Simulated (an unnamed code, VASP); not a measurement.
# SrFe2As2 in two plane-wave programs

Aim: how closely do two programs agree when they are given the same cell, functional and k mesh? The cell is taken from a series of VASP runs on this material, whose earlier steps may have relaxed, scaled or displaced it; both programs get it as it stands. Other levels of theory on this material are compared in a session of their own.

Main program and level: unnamed code; plane waves, with VASP 6.6.1 beside it; single point at PBE, single point at r2SCAN and single point at PBEsol, spin-orbit coupling.

## 1. Starting point

It takes space group Fmmm (No. 69, orthorhombic). The conventional cell has a = 5.518 Å, b = 5.578 Å, c = 12.296 Å, α = 90.00°, β = 90.00°, γ = 90.00°. Nearest to Sr lie 8 As at 3.24 to 3.27 Å. Nearest to As lie 4 Fe at 2.39 Å and 4 Sr at 3.24 to 3.27 Å. Nearest to Fe lie 4 As at 2.39 Å. Farther neighbours are not listed.

As a file:

```cif
data_structure
_symmetry_space_group_name_H-M 'Fmmm'
_symmetry_Int_Tables_number 69
_cell_length_a 5.5175
_cell_length_b 5.5783
_cell_length_c 12.2965
_cell_angle_alpha 90.000
_cell_angle_beta 90.000
_cell_angle_gamma 90.000
_cell_volume 378.47
loop_
_atom_site_label
_atom_site_type_symbol
_atom_site_symmetry_multiplicity
_atom_site_Wyckoff_symbol
_atom_site_fract_x
_atom_site_fract_y
_atom_site_fract_z
_atom_site_occupancy
Sr1 Sr 4 a 0.00000 0.00000 0.00000 1
As1 As 8 i 0.50000 0.00000 0.13880 1
Fe1 Fe 8 f 0.75000 0.75000 0.25000 1
```

## 2. VASP: single point, PBE

A single point gives forces, pressure and levels at one fixed geometry, so differences don't come from the geometry; what else differs is listed under the comparison.

Lines of VASP's logs that name or quote its potential files are left out.

File INCAR:

```
SYSTEM = SrFe2As2
PREC = Accurate
ENCUT = 400
EDIFF = 1E-06
NELM = 150
ISMEAR = 1
SIGMA = 0.1
LREAL = .FALSE.
ALGO = Normal
GGA = PE
NBANDS = 26
ISPIN = 2
MAGMOM = 0 0 0 3 -3
LMAXMIX = 4
LORBIT = 11
LWAVE = .FALSE.
LCHARG = .FALSE.
KPAR = 4
```

File POSCAR:

```
SrFe2As2
1.0
    0.0000000000      2.7891500000      6.1482500000
    2.7587500000      0.0000000000      6.1482500000
    2.7587500000      2.7891500000      0.0000000000
Sr As Fe
1 2 2
Direct
    0.0000000000      0.0000000000      0.0000000000
    0.6388000000      0.6388000000      0.3612000000
    0.3612000000      0.3612000000      0.6388000000
    0.2500000000      0.2500000000      0.2500000000
    0.7500000000      0.7500000000      0.7500000000
```

File KPOINTS:

```
Automatic mesh
0
Gamma
8 8 8
0 0 0
```

PAW data sets: Sr_sv, As and Fe (PBE family, release 64).

Command:

```bash
$ mpirun -np 4 vasp_std
```

Numbers of over 12 decimals in the logs are rounded to 6 here.

What it wrote:

```text
[banner, memory and clock lines left out]
running    4 mpi-ranks, on    1 nodes
 distrk:  each k-point on    1 cores,    4 groups
 distr:  one band on    1 cores,    1 groups

 POSCAR found type information on POSCAR SrAsFe
 POSCAR found :  3 types and       5 ions
 LDA part: xc-table for (Slater+PW92), standard interpolation
 POSCAR, INCAR and KPOINTS ok, starting setup
 FFT: planning ... GRIDC
 FFT: planning ... GRID_SOFT
 FFT: planning ... GRID
 WAVECAR not read
 entering main loop
       N       E                     dE             d eps       ncg     rms          rms(c)
DAV:   1     0.243589756422E+03    0.24359E+03   -0.13151E+04  9880   0.114E+03
DAV:   2    -0.123479257575E+02   -0.25594E+03   -0.24552E+03  9892   0.302E+02
DAV:   3    -0.323625841829E+02   -0.20015E+02   -0.19397E+02 12930   0.917E+01
DAV:   4    -0.333820196993E+02   -0.10194E+01   -0.10112E+01 16446   0.199E+01
DAV:   5    -0.334190289244E+02   -0.37009E-01   -0.36962E-01 14660   0.295E+00    0.266E+01
DAV:   6    -0.437787458860E+02   -0.10360E+02   -0.90872E+01 14134   0.116E+02    0.428E+01
DAV:   7    -0.298251448772E+02    0.13954E+02   -0.52724E+01 12776   0.961E+01    0.729E+00
DAV:   8    -0.302401556505E+02   -0.41501E+00   -0.50922E+00 12750   0.110E+01    0.665E+00
DAV:   9    -0.300670959185E+02    0.17306E+00   -0.70061E-01 16854   0.875E+00    0.288E+00
DAV:  10    -0.300683492628E+02   -0.12533E-02   -0.52788E-02 13096   0.147E+00    0.160E+00
DAV:  11    -0.300718988392E+02   -0.35496E-02   -0.17812E-02 15624   0.154E+00    0.817E-01
DAV:  12    -0.300698569849E+02    0.20419E-02   -0.64740E-03 16214   0.937E-01    0.203E-01
DAV:  13    -0.300700100400E+02   -0.15306E-03   -0.12566E-03 15296   0.298E-01    0.190E-01
DAV:  14    -0.300700630976E+02   -0.53058E-04   -0.22729E-04 16308   0.182E-01    0.122E-01
DAV:  15    -0.300701235993E+02   -0.60502E-04   -0.21894E-04 15668   0.191E-01    0.646E-02
DAV:  16    -0.300701285943E+02   -0.49950E-05   -0.54705E-05 15818   0.832E-02    0.280E-02
DAV:  17    -0.300701289197E+02   -0.32539E-06   -0.23292E-05 15998   0.637E-02    0.476E-03
DAV:  18    -0.300701289709E+02   -0.51189E-07   -0.33620E-06  9606   0.114E-02
   1 F= -.30070129E+02 E0= -.30071490E+02  d E =0.408188E-02  mag=     0.0000
```

Parts of OUTCAR (step 2):

```text
ion  position               nearest neighbor table
   1  0.000  0.000  0.000-   2 3.24   2 3.24   3 3.24   3 3.24   3 3.27   2 3.27   2 3.27   3 3.27
                             4 3.65   5 3.65   5 3.65   4 3.65   5 3.65   4 3.65   5 3.65   4 3.65
   2  0.639  0.639  0.361-   4 2.39   4 2.39   5 2.39   5 2.39   1 3.24   1 3.24   1 3.27   1 3.27

  LATTYP: Found a face centered orthorhombic cell.
 ALAT       =     5.5175000000
 B/A-ratio  =     1.0110194835
 C/A-ratio  =     2.2286361577

 Subroutine GETGRP returns: Found  8 space group operations
 (whereof  8 operations were pure point group operations)

The static configuration has the point symmetry D_2h.

 Found     95 irreducible k-points:

   k-points           NKPTS =     95   k-points in BZ     NKDIM =     95   number of bands    NBANDS=     26

   dimension x,y,z NGX =    48 NGY =   48 NGZ =   28
   dimension x,y,z NGXF=    96 NGYF=   96 NGZF=   56

   ENCUT  =  400.0 eV  29.40 Ry    5.42 a.u.  11.01 10.99  6.40*2*pi/ulx,y,z

   NELECT =      36.0000    total number of electrons

 k-points in reciprocal lattice and weights: Automatic mesh
   0.00000000  0.00000000  0.00000000       0.002
   0.12500000  0.00000000  0.00000000       0.016
   0.25000000  0.00000000  0.00000000       0.016
   0.37500000 -0.00000000  0.00000000       0.016
   0.50000000  0.00000000  0.00000000       0.008
   0.12500000  0.12500000  0.00000000       0.004
   0.25000000  0.12500000  0.00000000       0.016
   0.37500000  0.12500000  0.00000000       0.016
   0.50000000  0.12500000  0.00000000       0.016
[...]
-0.12500000  0.37500000  0.50000000       0.004
   0.00000000  0.50000000  0.50000000       0.002

 average (electrostatic) potential at core
       1 -36.5536       2 -49.3965       3 -49.3965       4 -44.1010       5 -44.1010

 E-fermi :   5.1255

 spin component 1
 k-point     1 :       0.0000    0.0000    0.0000
  band No.  band energies     occupation
    ...
     14       3.4595      1.00000
     15       4.7880      1.00001
     16       4.9346      1.01059
     17       4.9384      1.01184
     18       4.9435      1.01367
     19       5.8067     -0.00000
     20       5.8519     -0.00000
     21       7.3705      0.00000
     22       7.3916      0.00000
     23       7.5492      0.00000
    ...

 k-point     2 :       0.1250    0.0000    0.0000
  band No.  band energies     occupation
    ...
     14       3.4911      1.00000
     15       4.5353      1.00000
     16       4.7922      1.00001
     17       4.8443      1.00026
     18       4.9955      1.03466
     19       5.7642     -0.00000
     20       5.8735     -0.00000
     21       7.0729     -0.00000
     22       7.1588      0.00000
     23       7.6701      0.00000
    ...

 k-point     3 :       0.2500    0.0000    0.0000
  band No.  band energies     occupation
    ...
     14       3.4860      1.00000
     15       4.1098      1.00000
     16       4.5871      1.00000
     17       4.6056      1.00000
     18       5.0125      1.03391
     19       5.5164     -0.00000
     20       6.0680     -0.00000
     21       6.8049     -0.00000
     22       7.1793      0.00000
     23       7.7196      0.00000
    ...

 k-point     4 :       0.3750   -0.0000    0.0000
  band No.  band energies     occupation
    ...
     14       3.4048      1.00000
     15       3.7959      1.00000
     16       4.2508      1.00000
     17       4.4251      1.00000
     18       4.9378      1.01165
     19       5.5049     -0.00000
     20       6.1268     -0.00000
     21       6.6768     -0.00000
     22       6.8715     -0.00000
     23       8.0826      0.00000
    ...

 k-point     5 :       0.5000    0.0000    0.0000
  band No.  band energies     occupation
    ...
     14       3.5930      1.00000
     15       3.6155      1.00000
     16       3.9990      1.00000
     17       4.3812      1.00000
     18       4.8790      1.00135
     19       5.6722     -0.00000
     20       6.0644     -0.00000
     21       6.2710     -0.00000
     22       7.1291      0.00000
     23       7.9445      0.00000
    ...

 k-point     6 :       0.1250    0.1250    0.0000
  band No.  band energies     occupation
    ...
     14       3.4689      1.00000
     15       4.7018      1.00000
     16       4.9444      1.01399
     17       4.9505      1.01640
     18       4.9555      1.01855
     19       5.8068     -0.00000
     20       5.9738     -0.00000
     21       7.1300      0.00000
     22       7.3847      0.00000
     23       7.3955      0.00000
    ...

  Total        0.1863558     -0.4786617     -1.3823562     -0.0000000      0.0000000      0.0000000
  in kB        3.1556431     -8.1053835    -23.4080268     -0.0000000      0.0000000      0.0000000
  external PRESSURE =      -9.4525891 kB  Pullay stress =       0.0000000 kB

  energy-cutoff  :      400.00
  volume of cell :       94.62
      direct lattice vectors                 reciprocal lattice vectors
     0.000000000  2.789150000  6.148250000    -0.181241504  0.179266085  0.081323954
     2.758750000  0.000000000  6.148250000     0.181241504 -0.179266085  0.081323954
     2.758750000  2.789150000  0.000000000     0.181241504  0.179266085 -0.081323954

 POSITION                                       TOTAL-FORCE (eV/Angst)
 -----------------------------------------------------------------------------------
      0.00000      0.00000      0.00000         0.000000     -0.000000     -0.000000
      2.75875      2.78915      7.85500        -0.000000     -0.000000      0.742805
      2.75875      2.78915      4.44150        -0.000000     -0.000000     -0.742805
      1.37938      1.39457      3.07412        -0.000000     -0.000000     -0.000000
      4.13813      4.18372      9.22237        -0.000000      0.000000     -0.000000
 -----------------------------------------------------------------------------------
    total drift:                                0.000000     -0.000000      0.000000

  FREE ENERGIE OF THE ION-ELECTRON SYSTEM (eV)
  ---------------------------------------------------
  free  energy   TOTEN  =       -30.0701289709 eV

  energy  without entropy=      -30.0742108500  energy(sigma->0) =      -30.07148960

 total charge
# of ion       s       p       d       tot
------------------------------------------
    1        2.009   5.767   0.231   8.006
    2        1.208   1.589   0.063   2.860
    3        1.208   1.589   0.063   2.860
    4        0.387   0.459   6.361   7.207
    5        0.387   0.459   6.361   7.207
--------------------------------------------------
tot          5.198   9.864  13.079  28.141

 magnetization (x)
# of ion       s       p       d       tot
------------------------------------------
    1        0.000   0.000   0.000   0.000
    2        0.000   0.000   0.000   0.000
    3        0.000   0.000   0.000   0.000
    4        0.023   0.037   1.743   1.803
    5       -0.023  -0.037  -1.743  -1.803
--------------------------------------------------
tot          0.000   0.000   0.000   0.000

[... 1 further part left out ...]
```

The run ends at a pressure of -0.95 GPa, with forces up to 0.74 eV/Å.

(Continued in part 2 of 3.)

[Lines on the potential files, build, host, timing and source positions are cut from VASP's logs without a mark.]

[Logs are printed without paths, hosts, clocks, repeated set-up lines and the standing remarks that a program may print on its own settings, such as how far it seeks lower states.]

[Hosts, paths, dates, database ids (printed as entryN), source tags and the programs' standing remarks are cut or masked in the printed files.]
